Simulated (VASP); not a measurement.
# La3Mg (Pm-3m) in VASP: single point with PBEsol+D4

Aim: the single point of La3Mg with PBEsol+D4.

Program: VASP 6.6.1. These are calculated values, not measurements. Logs are shortened: lines on timing, memory, paths and dates and some standing lists are left out, and cuts for length are marked.

## Step 1: The cell of the first run

The structure is cubic, space group Pm-3m (No. 221). Conventional cell: a = 5.139 Å, b = 5.139 Å, c = 5.139 Å, α = 90.00°, β = 90.00°, γ = 90.00°. La (site symmetry 4/mmm) has 8 La at 3.63 Å and 4 Mg at 3.63 Å within 4.8 Å. Mg (site symmetry m-3m) has 12 La at 3.63 Å within 4.8 Å.

## Step 2: Single point, PBEsol+D4

The input, INCAR:

```
PREC     = Accurate       # precision mode
ENCUT    = 520            # plane-wave cutoff, eV
EDIFF    = 1E-7           # SCF threshold, eV
ISMEAR   = 0              # smearing method
SIGMA    = 0.05           # smearing width, eV
LREAL    = False          # projectors in reciprocal space
LASPH    = True           # aspherical terms in the spheres
NELM     = 100            # most SCF steps
ALGO     = Normal         # electronic algorithm
ISIF     = 2              # what is computed and relaxed
LWAVE    = False          # write WAVECAR
LCHARG   = False          # write CHGCAR
GGA      = PS             # functional
IVDW     = 13             # dispersion correction
NBANDS   = 26             # bands
```

The input, KPOINTS:

```
Automatic mesh
0
Gamma
  3 3 3
```

The input, POSCAR:

```
La3Mg
1.0
    5.1390953200      0.0000000000      0.0000000000
    0.0000000000      5.1390953200      0.0000000000
    0.0000000000      0.0000000000      5.1390953200
La Mg
3 1
Direct
    0.5000000000      0.5000000000      0.0000000000
    0.5000000000      0.0000000000      0.5000000000
    0.0000000000      0.5000000000      0.5000000000
    0.0000000000      0.0000000000      0.0000000000
```

Potentials or basis: VASP PAW PBE potentials, release 64 (La, Mg).

The run is started by

```
$ cat potpaw_PBE.64/La/POTCAR potpaw_PBE.64/Mg/POTCAR > POTCAR
$ mpirun -np 1 vasp_std > vasp.out
```

OUTCAR:

```text
PREC = Accurate
   ENCUT = 520
   EDIFF = 1E-7
   ISMEAR = 0
   LREAL = False
   LASPH = True
   NELM = 100
   ISIF = 2
   GGA = PS
   IVDW = 13

 ion  position               nearest neighbor table
   1  0.500  0.500  0.000-   2 3.63   3 3.63   4 3.63   2 3.63   3 3.63   2 3.63   4 3.63   2 3.63
                             3 3.63   4 3.63   3 3.63   4 3.63
   2  0.500  0.000  0.500-   1 3.63   3 3.63   4 3.63   1 3.63   4 3.63   1 3.63   3 3.63   1 3.63
                             3 3.63   4 3.63   4 3.63   3 3.63
   3  0.000  0.500  0.500-   1 3.63   2 3.63   4 3.63   1 3.63   4 3.63   2 3.63   4 3.63   4 3.63
                             1 3.63   2 3.63   1 3.63   2 3.63
   4  0.000  0.000  0.000-   1 3.63   2 3.63   3 3.63   2 3.63   3 3.63   1 3.63   3 3.63   3 3.63
                             1 3.63   2 3.63   2 3.63   1 3.63

  LATTYP: Found a simple cubic cell.
 ALAT       =     5.1390953200

  Lattice vectors:

 A1 = (   5.1390953200,   0.0000000000,   0.0000000000)
 A2 = (   0.0000000000,   5.1390953200,   0.0000000000)
 A3 = (   0.0000000000,   0.0000000000,   5.1390953200)

Analysis of symmetry for initial positions (statically):
=====================================================================
 Subroutine PRICEL returns:
 Original cell was already a primitive cell.

 Routine SETGRP: Setting up the symmetry group for a
 simple cubic supercell.

 Subroutine GETGRP returns: Found 48 space group operations
 (whereof 48 operations were pure point group operations)
 out of a pool of 48 trial point group operations.

The static configuration has the point symmetry O_h .

Analysis of symmetry for dynamics (positions and initial velocities):
=====================================================================
 Subroutine PRICEL returns:
 Original cell was already a primitive cell.

 Routine SETGRP: Setting up the symmetry group for a
 simple cubic supercell.

 Subroutine GETGRP returns: Found 48 space group operations
 (whereof 48 operations were pure point group operations)
 out of a pool of 48 trial point group operations.

The dynamic configuration has the point symmetry O_h .

 Subroutine INISYM returns: Found 48 space group operations
 (whereof 48 operations are pure point group operations),
 and found     1 'primitive' translations

----------------------------------------------------------------------------------------

                                     Primitive cell

  volume of cell :     135.7251

  direct lattice vectors                    reciprocal lattice vectors
[... 72 lines left out ...]
   EDIFFG = 0.1E-05   stopping-criterion for IOM
   NSW    =      0    number of steps for IOM
   IBRION =     -1    ionic relax: 0-MD 1-quasi-New 2-CG
   NFREE  =      0    steps in history (QN), initial steepest desc. (CG)
   ISIF   =      2    stress and relaxation
   ISYM   =      2    0-nonsym 1-usesym 2-fastsym
   POTIM  = 0.5000    time-step for ionic-motion
   TEBEG  =    0.0;   TEEND  =   0.0 temperature during run
   PSTRESS=    0.0 pullay stress
   NELECT =      35.0000    total number of electrons
   NUPDOWN=      -1.0000    fix difference up-down
   EMIN   =  10.00;   EMAX   =-10.00  energy-range for DOS
   EFERMI =   0.00;   METHOD = LEGACY
   ISMEAR =     0;   SIGMA  =   0.05  broadening in eV -4-tet -1-fermi 0-gaus
   EFERMI_NEDOS =   21; number of points for ismear=-14 and -15
   IALGO  =     38    algorithm
   IMIX   =      4    mixing-type and parameters
     AMIX     =   0.40;   BMIX     =  1.00
     AMIX_MAG =   1.60;   BMIX_MAG =  1.00
  volume/ion in A,a.u.               =      33.93       228.98
  Fermi-wavevector in a.u.,A,eV,Ry     =   1.042023  1.969139 14.773382  1.085813
  Thomas-Fermi vector in A             =   2.176670
   LORBIT       =      0    0 simple, 1 ext, 2 COOP (PROOUT), +10 PAW based schemes
   GGA     = PS    functional components
   LHFCALC =     F    Hartree Fock is set to
   AEXX    =    0.0000 exact exchange contribution
   IVDW    =    13    specifies the selected vdW correction
   LEPSILON=     F    determine dielectric tensor
   LRPA    =     F    only Hartree local field effects (RPA)
 non-spin polarized calculation
 Gauss-broadening in eV      SIGMA  =   0.05
  energy-cutoff  :      520.00
  volume of cell :      135.73
 maximum number of plane-waves:      3743
 NGX is ok and might be reduce to    40
   NGX = 19   NGY = 19   NGZ = 19

 number of electron      35.0000004 magnetization

 Free energy of the ion-electron system (eV)
  ---------------------------------------------------
  ext. energy  EPLUGINS =         0.00000000
  ---------------------------------------------------
  free energy    TOTEN  =       -17.85430680 eV

  energy without entropy =      -17.84579972  energy(sigma->0) =      -17.85005326

 E-fermi :   6.6056     XC(G=0):  -9.4405

 val. band max:        6.5773743849   @ k =   0.3333   0.0000   0.0000
 cond. band min:       6.6593576004   @ k =   0.3333   0.3333   0.0000
 fundamental gap:      0.0819832155
 Fermi energy:         6.6056402518

 k-point     1 :       0.0000    0.0000    0.0000
  band No.  band energies     occupation
      1     -26.2476      2.00000
      2     -25.9737      2.00000
      3     -25.9737      2.00000
      4     -10.4065      2.00000
      5     -10.4065      2.00000
      6     -10.4065      2.00000
[... 105 lines left out ...]
     25       8.3542      0.00000
     26       8.3941      0.00000

------------------------ aborting loop because EDIFF is reached ----------------------------------------

  DFT-D4 for vdW energy calculation

  Edisp (eV):   -0.54587

  FORCE on cell =-STRESS in cart. coord.  units (eV):
  Direction    XX          YY          ZZ          XY          YZ          ZX
  --------------------------------------------------------------------------------------
  -------------------------------------------------------------------------------------
  Total      -2.29807    -2.29807    -2.29807    -0.00000     0.00000    -0.00000
  in kB     -27.12780   -27.12780   -27.12780    -0.00000     0.00000    -0.00000
  external pressure =      -27.13 kB  Pullay stress =        0.00 kB

 VOLUME and BASIS-vectors are now :
 -----------------------------------------------------------------------------
  energy-cutoff  :      520.00
  volume of cell :      135.73
      direct lattice vectors                 reciprocal lattice vectors
     5.139095320  0.000000000  0.000000000     0.194586778  0.000000000  0.000000000
     0.000000000  5.139095320  0.000000000     0.000000000  0.194586778  0.000000000
     0.000000000  0.000000000  5.139095320     0.000000000  0.000000000  0.194586778

 POSITION                                       TOTAL-FORCE (eV/Angst)
 -----------------------------------------------------------------------------------
      2.56955      2.56955      0.00000         0.000000      0.000000      0.000000
      2.56955      0.00000      2.56955         0.000000      0.000000      0.000000
      0.00000      2.56955      2.56955         0.000000      0.000000      0.000000
      0.00000      0.00000      0.00000         0.000000      0.000000      0.000000
 -----------------------------------------------------------------------------------
    total drift:                                0.000000     -0.000000     -0.000000

  FREE ENERGIE OF THE ION-ELECTRON SYSTEM (eV)
  ---------------------------------------------------
  free  energy   TOTEN  =       -18.4001756828 eV

  energy  without entropy=      -18.3916685986  energy(sigma->0) =      -18.39592214
```

stdout:

```text
POSCAR found type information on POSCAR LaMg
 POSCAR found :  2 types and       4 ions
 scaLAPACK will be used
 -----------------------------------------------------------------------------
|                                                                             |
|                                                                             |
|     You enforced a specific xc type in the INCAR file but a different       |
|     I HOPE YOU KNOW WHAT YOU ARE DOING!                                     |
|                                                                             |
 -----------------------------------------------------------------------------

 LDA part: xc-table for (Slater+PW92), standard interpolation
 POSCAR, INCAR and KPOINTS ok, starting setup
 FFT: planning ... GRIDC
 FFT: planning ... GRID_SOFT
 FFT: planning ... GRID
 WAVECAR not read
 entering main loop
```

Wall time 33 s (1 thread of AMD EPYC 7R43 (Zen 3), shared host); peak memory 0.2 GiB.

Results:

| Quantity | Value |
| --- | --- |
| Free energy | -18.4002 eV |
| Pressure | -2.7 GPa |
| Dispersion energy per atom | -0.136 eV |

Caveat: the k points lie up to 0.41 Å⁻¹ apart; the PAW data sets were made with another functional, which shifts forces and pressure a little; spin-orbit coupling is left out, which moves the levels of the heavy elements; pairwise dispersion overbinds metals, which lowers pressure and volume.
